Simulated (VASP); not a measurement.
# MoPd in VASP: a series of runs, part 2 of 2

VASP 6.6.1. Earlier steps stand in the parts before.

**4. Molecular dynamics, PBEsol**

INCAR reads:

```
SYSTEM = MoPd
PREC     = Normal         ! precision mode
ENCUT    = 350            ! plane-wave cutoff, eV
EDIFF    = 1E-5           ! SCF threshold, eV
ISMEAR   = 1              ! smearing method
SIGMA    = 0.1            ! smearing width, eV
LREAL    = .False.        ! projectors in reciprocal space
LASPH    = .True.         ! aspherical terms in the spheres
NELM     = 120            ! most SCF steps
ALGO     = Normal         ! electronic algorithm
ISIF     = 2              ! what is computed and relaxed
LWAVE    = .False.        ! write WAVECAR
LCHARG   = .False.        ! write CHGCAR
GGA      = PS             ! functional
NBANDS   = 58             ! bands
IBRION   = 0              ! ionic algorithm
NSW      = 15             ! ionic steps
POTIM    = 1.0            ! step
TEBEG    = 2000.0       
TEEND    = 2000.0       
ISYM     = 0            
NELMIN   = 4            
RANDOM_SEED= 296 0 0      
MDALGO   = 3            
LANGEVIN_GAMMA= 5 5          
GGA_COMPAT= .False.      
MAXMIX   = 40
```

KPOINTS reads:

```
Automatic mesh
0
Gamma
  2 2 2
  0 0 0
```

POSCAR reads:

```
MoPd
1.0
    5.5877920000      0.0000000000      0.0000000000
   -2.7938960000      4.8391698231      0.0000000000
    0.0000000000      0.0000000000      4.5663710000
Mo Pd
4 4
Direct
    0.3333333333      0.1666666667      0.5000000000
    0.3333333333      0.6666666667      0.5000000000
    0.8333333333      0.1666666667      0.5000000000
    0.8333333333      0.6666666667      0.5000000000
    0.1666666667      0.3333333333      0.0000000000
    0.1666666667      0.8333333333      0.0000000000
    0.6666666667      0.3333333333      0.0000000000
    0.6666666667      0.8333333333      0.0000000000
```

Potentials or basis: VASP PAW PBE potentials, release 64 (Mo_sv, Pd).

The run is started by

```sh
$ cat potpaw_PBE.64/Mo_sv/POTCAR potpaw_PBE.64/Pd/POTCAR > POTCAR
$ mpirun -np 1 vasp_std > vasp.out
```

OUTCAR:

```text
SYSTEM = MoPd
   PREC = Normal
   ENCUT = 350
   EDIFF = 1E-5
   ISMEAR = 1
   LREAL = .False.
   LASPH = .True.
   NELM = 120
   ISIF = 2
   GGA = PS
   IBRION = 0
   NSW = 15
   POTIM = 1.0
   TEBEG = 2000.0
   ISYM = 0
   NELMIN = 4

 ion  position               nearest neighbor table
   1  0.333  0.167  0.500-   3 2.79   3 2.79   4 2.79   2 2.79   2 2.79   4 2.79   5 2.80   5 2.80
                             7 2.80   7 2.80   6 2.80   6 2.80
   2  0.333  0.667  0.500-   4 2.79   4 2.79   1 2.79   1 2.79   3 2.79   3 2.79   6 2.80   6 2.80
                             8 2.80   8 2.80   5 2.80   5 2.80
   3  0.833  0.167  0.500-   1 2.79   1 2.79   4 2.79   4 2.79   2 2.79   2 2.79   7 2.80   7 2.80
                             5 2.80   5 2.80   8 2.80   8 2.80
   4  0.833  0.667  0.500-   2 2.79   2 2.79   3 2.79   3 2.79   1 2.79   1 2.79   8 2.80   8 2.80
                             6 2.80   6 2.80   7 2.80   7 2.80
   5  0.167  0.333  0.000-   7 2.79   7 2.79   8 2.79   6 2.79   6 2.79   8 2.79   1 2.80   1 2.80
                             3 2.80   3 2.80   2 2.80   2 2.80
   6  0.167  0.833  0.000-   8 2.79   8 2.79   5 2.79   5 2.79   7 2.79   7 2.79   2 2.80   2 2.80
                             4 2.80   4 2.80   1 2.80   1 2.80
   7  0.667  0.333  0.000-   5 2.79   5 2.79   8 2.79   8 2.79   6 2.79   6 2.79   3 2.80   3 2.80
                             1 2.80   1 2.80   4 2.80   4 2.80
   8  0.667  0.833  0.000-   6 2.79   6 2.79   7 2.79   7 2.79   5 2.79   5 2.79   4 2.80   4 2.80
                             2 2.80   2 2.80   3 2.80   3 2.80

IMPORTANT INFORMATION: All symmetrisations will be switched off!
NOSYMM: (Re-)initialisation of all symmetry stuff for point group C_1.

----------------------------------------------------------------------------------------

                                     Primitive cell

  volume of cell :     123.4759

  direct lattice vectors                    reciprocal lattice vectors
     5.587792000  0.000000000  0.000000000     0.178961565  0.103323508  0.000000000
    -2.793896000  4.839169823  0.000000000     0.000000000  0.206647015  0.000000000
     0.000000000  0.000000000  4.566371000     0.000000000  0.000000000  0.218992281

  length of vectors
     5.587792000  5.587792000  4.566371000     0.206647015  0.206647015  0.218992281

[... 113 lines left out ...]

--------------------------------------- Ionic step        1  -------------------------------------------

 number of electron      96.0000020 magnetization

 Free energy of the ion-electron system (eV)
  ---------------------------------------------------
  ext. energy  EPLUGINS =         0.00000000
  ---------------------------------------------------
  free energy    TOTEN  =       -70.98544526 eV

  energy without entropy =      -70.97344521  energy(sigma->0) =      -70.98144524

------------------------ aborting loop because EDIFF is reached ----------------------------------------

  FORCE on cell =-STRESS in cart. coord.  units (eV):
  Direction    XX          YY          ZZ          XY          YZ          ZX
  --------------------------------------------------------------------------------------
  -------------------------------------------------------------------------------------
  Total       -8.4793164     -8.4802429     -9.2007057      0.0000278     -0.0000768      0.0001104
  in kB     -110.0244321   -110.0364541   -119.3849091      0.0003611     -0.0009968      0.0014328
  external PRESSURE =    -113.1485984 kB  Pullay stress =       0.0000000 kB
[... 133 lines left out ...]
  ENERGY OF THE ELECTRON-ION-THERMOSTAT SYSTEM (eV)
  ---------------------------------------------------
% ion-electron   TOTEN  =       -70.979025  see above
  kinetic energy EKIN   =         2.294696
  kin. lattice  EKIN_LAT=         0.000000  (temperature 2219.06 K)
  nose potential ES     =         0.000000
  nose kinetic   EPS    =         0.000000
  ---------------------------------------------------
  total energy   ETOTAL =       -68.684329 eV

[... ionic steps 4 to 12 ...]

--------------------------------------- Ionic step       13  -------------------------------------------

 number of electron      95.9999976 magnetization

------------------------ aborting loop because EDIFF is reached ----------------------------------------
[... 99 lines left out ...]
--------------------------------------- Ionic step       15  -------------------------------------------

 number of electron      95.9999982 magnetization

 Free energy of the ion-electron system (eV)
  ---------------------------------------------------
  ext. energy  EPLUGINS =         0.00000000
  ---------------------------------------------------
  free energy    TOTEN  =       -70.65627365 eV

  energy without entropy =      -70.65711371  energy(sigma->0) =      -70.65655367

 E-fermi :  11.1982     XC(G=0): -13.3629

 val. band max:       11.1659527810   @ k =   0.0000   0.0000   0.5000
 cond. band min:      11.2330445649   @ k =   0.5000   0.0000   0.0000
 fundamental gap:      0.0670917839
 Fermi energy:        11.1981733317

 k-point     1 :       0.0000    0.0000    0.0000
  band No.  band energies     occupation
      1     -49.6717      2.00000
      2     -49.5077      2.00000
      3     -49.4952      2.00000
      4     -49.4697      2.00000
      5     -24.2185      2.00000
      6     -24.1892      2.00000
[... 518 lines left out ...]
  ENERGY OF THE ELECTRON-ION-THERMOSTAT SYSTEM (eV)
  ---------------------------------------------------
% ion-electron   TOTEN  =       -70.656274  see above
  kinetic energy EKIN   =         1.674915
  kin. lattice  EKIN_LAT=         0.000000  (temperature 1619.71 K)
  nose potential ES     =         0.000000
  nose kinetic   EPS    =         0.000000
  ---------------------------------------------------
  total energy   ETOTAL =       -68.981359 eV
```

OSZICAR:

```text
N       E                     dE             d eps       ncg     rms          rms(c)
DAV:   1     0.801143303168E+03    0.80114E+03   -0.44839E+04   992   0.125E+03
DAV:   2    -0.424719991893E+02   -0.84362E+03   -0.81076E+03  1010   0.417E+02
DAV:   3    -0.759162343741E+02   -0.33444E+02   -0.32062E+02  1164   0.772E+01
[... 95 lines left out ...]
DAV:   1    -0.706552870875E+02    0.41027E-01   -0.21908E-02  1098   0.433E+00    0.648E-02
DAV:   2    -0.706562984722E+02   -0.10114E-02   -0.10673E-02   940   0.493E-01    0.394E-02
DAV:   3    -0.706562773775E+02    0.21095E-04   -0.15952E-04  1118   0.728E-02    0.171E-02
DAV:   4    -0.706562736522E+02    0.37253E-05   -0.10754E-05   528   0.204E-02
     15 T=  1620. E= -.68981359E+02 F= -.70656274E+02 E0= -.70656554E+02  EK= 0.16749E+01 SP= 0.00E+00 SK= 0.00E+00
```

CONTCAR:

```text
MoPd
   1.00000000000000
     5.5877920000000003    0.0000000000000000    0.0000000000000000
    -2.7938960000000002    4.8391698230999998    0.0000000000000000
     0.0000000000000000    0.0000000000000000    4.5663710000000002
  Mo              Pd
     4     4
Direct
     0.3462978984040169    0.1755651920412205    0.4868624029592103
     0.3239155689656514    0.6678630007065194    0.4899790526739877
     0.8614744995272440    0.2002225654514207    0.4756144082760530
     0.8282308809844316    0.6788181215157196    0.4886527582841959
     0.1677254985752019    0.3373583129315585    0.0003653825343491
     0.1660302136095106    0.8213863240501885    0.0071391032511545
     0.6682908117658014    0.3332201429887546    0.0137289263997150
     0.6676192660419250    0.8472664130039601   -0.0036391099732851

  0.26858718E-02  0.31172976E-02 -0.33960030E-02
 -0.29449633E-02  0.42797955E-03 -0.16665195E-02
  0.41749248E-02  0.11360794E-01 -0.67116805E-02
 -0.46844541E-02  0.35468648E-02 -0.29789070E-02
 -0.83585593E-03  0.14073102E-02 -0.10564629E-03
  0.23267780E-02 -0.30601679E-02  0.10358202E-02
  0.47784411E-03  0.17008468E-03  0.31916053E-02
 -0.19469324E-02  0.32072456E-02 -0.15883874E-02

           1
   1.00000000000000
  0.10000000E+01  0.00000000E+00  0.00000000E+00  0.00000000E+00
  0.34710066E+00  0.17620937E+00  0.48611870E+00
  0.32343275E+00  0.66795144E+00  0.48961410E+00
  0.86339549E+00  0.20257024E+00  0.47414460E+00
  0.82775902E+00  0.67955107E+00  0.48800040E+00
  0.16772132E+00  0.33764913E+00  0.34224681E-03
  0.16613043E+00  0.82075395E+00  0.73659399E-02
[... 16 lines left out ...]
  0.00000000E+00  0.00000000E+00  0.00000000E+00
  0.00000000E+00  0.00000000E+00  0.00000000E+00
```

It took 94 s on 1 thread of Intel Xeon 6975P-C (Granite Rapids), shared host; peak memory 0.2 GiB.

Step by step:
```csv
step,potential energy change (eV),largest force (eV/Å),pressure (GPa),volume (Å³),temperature (K)
1,0.0000,0.0010,-11.31,123.48,2041
2,0.0016,0.1143,-11.31,123.48,2116
3,0.0064,0.2333,-11.32,123.48,2219
4,0.0151,0.3575,-11.23,123.48,2265
5,0.0270,0.4790,-11.14,123.48,2202
6,0.0429,0.6090,-11.03,123.48,2198
7,0.0630,0.7397,-10.90,123.48,2246
8,0.0869,0.8800,-10.76,123.48,2238
9,0.1140,1.0179,-10.59,123.48,2183
10,0.1446,1.1633,-10.38,123.48,2060
11,0.1776,1.3012,-10.19,123.48,1904
12,0.2119,1.4378,-9.97,123.48,1907
13,0.2499,1.5786,-9.76,123.48,1921
14,0.2891,1.7203,-9.53,123.48,1773
15,0.3292,1.8627,-9.30,123.48,1620
```

Caveat: the k points lie up to 0.69 Å⁻¹ apart; the PAW data sets were made with another functional, which shifts forces and pressure a little.

**5. Summary**

```csv
task,cell,cutoff (eV),gap on the mesh (eV),pressure (GPa),largest force (eV/Å)
single point,"as given, atomic positions A",400,none,-10.6,0.43
single point,"as given, atomic positions B",400,none,-10.0,0.91
molecular dynamics,"as given, atomic positions C",350,-,-,-
```

Alike in all rows: level PBEsol; potentials or basis VASP PAW PBE potentials, release 64 (Mo_sv, Pd); no spin polarisation; k mesh 2 × 2 × 2; smearing methfessel-paxton 0.1 eV.

Caveats: all runs use coarse meshes; the PAW data sets were made with another functional, which shifts forces and pressure a little.

Absolute energies hang on the potentials; compare differences alone.
